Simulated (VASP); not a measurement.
# NbTe2 (P-3m1) in VASP: further runs, part 2 of 2

VASP 6.6.1. Earlier steps stand in the parts before.

**3. Relaxation of volume and atoms at fixed shape, PBEsol**

This run uses another cell than the first one, of 28.56 Å³/atom.

INCAR

```
ALGO     = Normal         # electronic algorithm
EDIFF    = 1E-7           # SCF threshold, eV
EDIFFG   = -0.01          # ionic threshold
ENCUT    = 500            # plane-wave cutoff, eV
GGA      = PS             # functional
GGA_COMPAT= False        
IBRION   = 2              # ionic algorithm
ISIF     = 8              # what is computed and relaxed
ISMEAR   = -1             # smearing method
LASPH    = True           # aspherical terms in the spheres
LCHARG   = False          # write CHGCAR
LREAL    = False          # projectors in reciprocal space
LWAVE    = False          # write WAVECAR
NELM     = 120            # most SCF steps
NELMIN   = 4            
NSW      = 50             # ionic steps
PREC     = Accurate       # precision mode
SIGMA    = 0.1            # smearing width, eV
```

KPOINTS

```
k-points
0
Gamma
  6 6 3
```

POSCAR

```
NbTe2
1.0
    3.7204640800      0.0000000000      0.0000000000
   -1.8602320400      3.2220164100      0.0000000000
    0.0000000000      0.0000000000      7.1482664700
Nb Te
1 2
Direct
    0.0000000000      0.0000000000      0.0000000000
    0.6666666667      0.3333333333      0.7456322300
    0.3333333333      0.6666666667      0.2543677700
```

Potentials or basis: VASP PAW PBE potentials, release 64 (Nb_sv, Te).

Command:

```console
cat potpaw_PBE.64/Nb_sv/POTCAR potpaw_PBE.64/Te/POTCAR > POTCAR
mpirun -np 1 vasp_std > vasp.out
```

OUTCAR:

```text
EDIFF = 1E-7
   EDIFFG = -0.01
   ENCUT = 500
   GGA = PS
   IBRION = 2
   ISIF = 8
   ISMEAR = -1
   LASPH = True
   LREAL = False
   NELM = 120
   NELMIN = 4
   NSW = 50
   PREC = Accurate

 ion  position               nearest neighbor table
   1  0.000  0.000  0.000-   2 2.81   3 2.81   2 2.81   3 2.81   2 2.81   3 2.81
   2  0.667  0.333  0.746-   1 2.81   1 2.81   1 2.81
   3  0.333  0.667  0.254-   1 2.81   1 2.81   1 2.81

  LATTYP: Found a hexagonal cell.
 ALAT       =     3.7204640800
 C/A-ratio  =     1.9213373161

  Lattice vectors:

 A1 = (   3.7204640800,   0.0000000000,   0.0000000000)
 A2 = (  -1.8602320400,   3.2220164100,   0.0000000000)
 A3 = (   0.0000000000,   0.0000000000,   7.1482664700)

Analysis of symmetry for initial positions (statically):
=====================================================================
 Subroutine PRICEL returns:
 Original cell was already a primitive cell.

 Routine SETGRP: Setting up the symmetry group for a
 hexagonal supercell.

 Subroutine GETGRP returns: Found 12 space group operations
 (whereof 12 operations were pure point group operations)
 out of a pool of 24 trial point group operations.

The static configuration has the point symmetry D_3d.

Analysis of symmetry for dynamics (positions and initial velocities):
=====================================================================
 Subroutine PRICEL returns:
 Original cell was already a primitive cell.

 Routine SETGRP: Setting up the symmetry group for a
 hexagonal supercell.

 Subroutine GETGRP returns: Found 12 space group operations
 (whereof 12 operations were pure point group operations)
 out of a pool of 24 trial point group operations.

The dynamic configuration has the point symmetry D_3d.

 Subroutine INISYM returns: Found 12 space group operations
 (whereof 12 operations are pure point group operations),
 and found     1 'primitive' translations

----------------------------------------------------------------------------------------
[... 103 lines left out ...]
   EFERMI_NEDOS =   21; number of points for ismear=-14 and -15
   IALGO  =     38    algorithm
   IMIX   =      4    mixing-type and parameters
     AMIX     =   0.40;   BMIX     =  1.00
     AMIX_MAG =   1.60;   BMIX_MAG =  1.00
  volume/ion in A,a.u.               =      28.56       192.75
  Fermi-wavevector in a.u.,A,eV,Ry     =   1.085791  2.051848 16.040486  1.178942
  Thomas-Fermi vector in A             =   2.221913
   LORBIT       =      0    0 simple, 1 ext, 2 COOP (PROOUT), +10 PAW based schemes
   GGA     = PS    functional components
   LHFCALC =     F    Hartree Fock is set to
   AEXX    =    0.0000 exact exchange contribution
   IVDW    =     0    specifies the selected vdW correction
   LEPSILON=     F    determine dielectric tensor
   LRPA    =     F    only Hartree local field effects (RPA)
 conjugate gradient relaxation of ions
 non-spin polarized calculation
  energy-cutoff  :      500.00
  volume of cell :       85.69
 maximum number of plane-waves:      2192
 NGX is ok and might be reduce to    28
   NGX = 13   NGY = 13   NGZ = 27

--------------------------------------- Ionic step        1  -------------------------------------------

 number of electron      24.9999999 magnetization

 Free energy of the ion-electron system (eV)
  ---------------------------------------------------
  ext. energy  EPLUGINS =         0.00000000
  ---------------------------------------------------
  free energy    TOTEN  =       -19.28379121 eV

  energy without entropy =      -19.21751082  energy(sigma->0) =      -19.25065102

 E-fermi :   6.9669     XC(G=0):  -9.9298

 val. band max:        6.9459328753   @ k =  -0.1667   0.5000   0.3333
 cond. band min:       7.0970214317   @ k =   0.1667   0.1667   0.3333
 fundamental gap:      0.1510885564
 Fermi energy:         6.9669291175

 k-point     1 :       0.0000    0.0000    0.0000
  band No.  band energies     occupation
      1     -48.4000      2.00000
      2     -24.4726      2.00000
      3     -24.4726      2.00000
      4     -24.4381      2.00000
      5      -5.5825      2.00000
      6      -4.4491      2.00000
[... 416 lines left out ...]
  FREE ENERGIE OF THE ION-ELECTRON SYSTEM (eV)
  ---------------------------------------------------
  free  energy   TOTEN  =       -19.3246586175 eV

  energy  without entropy=      -19.2612990688  energy(sigma->0) =      -19.29297884

[... ionic steps 4 to 7 ...]

--------------------------------------- Ionic step        8  -------------------------------------------

 number of electron      25.0000001 magnetization

------------------------ aborting loop because EDIFF is reached ----------------------------------------
[... 69 lines left out ...]
--------------------------------------- Ionic step       10  -------------------------------------------

 number of electron      25.0000001 magnetization

 Free energy of the ion-electron system (eV)
  ---------------------------------------------------
  ext. energy  EPLUGINS =         0.00000000
  ---------------------------------------------------
  free energy    TOTEN  =       -19.36952504 eV

  energy without entropy =      -19.31048360  energy(sigma->0) =      -19.34000432

 E-fermi :   8.1948     XC(G=0): -10.4563

 val. band max:        8.1160964950   @ k =   0.1667   0.0000   0.3333
 cond. band min:       8.2368301949   @ k =   0.0000   0.1667   0.3333
 fundamental gap:      0.1207336999
 Fermi energy:         8.1947959895

 k-point     1 :       0.0000    0.0000    0.0000
  band No.  band energies     occupation
      1     -47.0225      2.00000
      2     -23.1241      2.00000
      3     -23.0792      2.00000
      4     -23.0792      2.00000
      5      -4.8115      2.00000
      6      -3.4555      2.00000
[... 342 lines left out ...]
  FREE ENERGIE OF THE ION-ELECTRON SYSTEM (eV)
  ---------------------------------------------------
  free  energy   TOTEN  =       -19.3695250436 eV

  energy  without entropy=      -19.3104835970  energy(sigma->0) =      -19.34000432

 reached required accuracy - stopping structural energy minimisation
```

OSZICAR:

```text
N       E                     dE             d eps       ncg     rms          rms(c)
DAV:   1     0.178522953721E+03    0.17852E+03   -0.11241E+04   544   0.132E+03
DAV:   2    -0.936236251193E+01   -0.18789E+03   -0.18652E+03   768   0.383E+02
DAV:   3    -0.198280624907E+02   -0.10466E+02   -0.10271E+02   952   0.732E+01
[... 127 lines left out ...]
DAV:   7    -0.193695210498E+02   -0.32448E-04   -0.15554E-04   952   0.102E-01    0.218E-02
DAV:   8    -0.193695252101E+02   -0.41603E-05   -0.18952E-05   784   0.332E-02    0.429E-03
DAV:   9    -0.193695252238E+02   -0.13697E-07   -0.16340E-06   832   0.965E-03    0.215E-03
DAV:  10    -0.193695250519E+02    0.17193E-06   -0.78122E-08   392   0.253E-03    0.618E-04
DAV:  11    -0.193695250436E+02    0.82741E-08   -0.34445E-08   328   0.187E-03
  10 F= -.19369525E+02 E0= -.19340004E+02  d E =-.303974E-03
```

It took 3.4 min on 1 thread of Intel Xeon Platinum 8375C at 2.90GHz (Ice Lake), shared host; peak memory 0.21 GiB.

Results:

| Item | Value |
| --- | --- |
| Free energy | -19.3695 eV |
| Relaxed volume | 25.87 Å³/atom |
| Relaxed cell | a = 3.600 Å, b = 3.600 Å, c = 6.916 Å, α = 90.00°, β = 90.00°, γ = 120.00° |
| Space group after relaxing (to 0.1 Å) | P-3m1 (No. 164) |
| Energy gained by relaxing | 28.6 meV/atom |
| Ionic steps | 10 |
| Pressure after relaxing | 0.0 GPa |
| Band gap on the k mesh | zero (an odd number of electrons rules out a gap without spin polarisation) |

Step by step:
```tsv
step	energy change (eV)	largest force (eV/Å)	pressure (GPa)	volume (Å³)
1	0.0000	0.1199	-3.47	85.69
2	0.0143	1.1282	4.51	78.24
3	-0.0409	0.4242	-0.14	82.12
4	-0.0554	0.3557	-0.12	81.24
5	-0.0825	0.1399	0.08	78.63
6	-0.0440	0.3590	1.23	73.58
7	-0.0853	0.0721	0.30	77.63
8	-0.0854	0.0476	0.34	77.37
9	-0.0827	0.1548	-1.03	78.40
10	-0.0857	0.0018	0.00	77.62
```

Final structure:
```
CELL_PARAMETERS angstrom
3.59974 0.00000 0.00000
-1.79987 3.11747 0.00000
0.00000 0.00000 6.91632
ATOMIC_POSITIONS crystal
Nb 0.00000 0.00000 0.00000
Te 0.66667 0.33333 0.73221
Te 0.33333 0.66667 0.26779
```

Levels at points of the mesh, in eV from the Fermi level:
| k point | band 9 | band 10 | band 11 | band 12 | band 13 | band 14 | band 15 | band 16 |
| --- | --- | --- | --- | --- | --- | --- | --- | --- |
| (0.00, 0.00, 0.00) | -2.04 | -0.82 | -0.51 | 0.08 | 0.08 | 1.33 | 1.33 | 3.61 |
| (0.50, 0.00, 0.00) | -3.36 | -2.81 | -2.36 | -0.91 | -0.85 | 1.67 | 1.81 | 3.03 |

Caveat: the PAW data sets were made with another functional, which shifts forces and pressure a little; spin-orbit coupling is left out, which moves the levels of the heavy elements; this functional lacks dispersion, which binds layers or chains, so the pressure and a relaxed spacing across them are unreliable.

The gap in the log of VASP goes by the Fermi energy; the results here count the filled bands.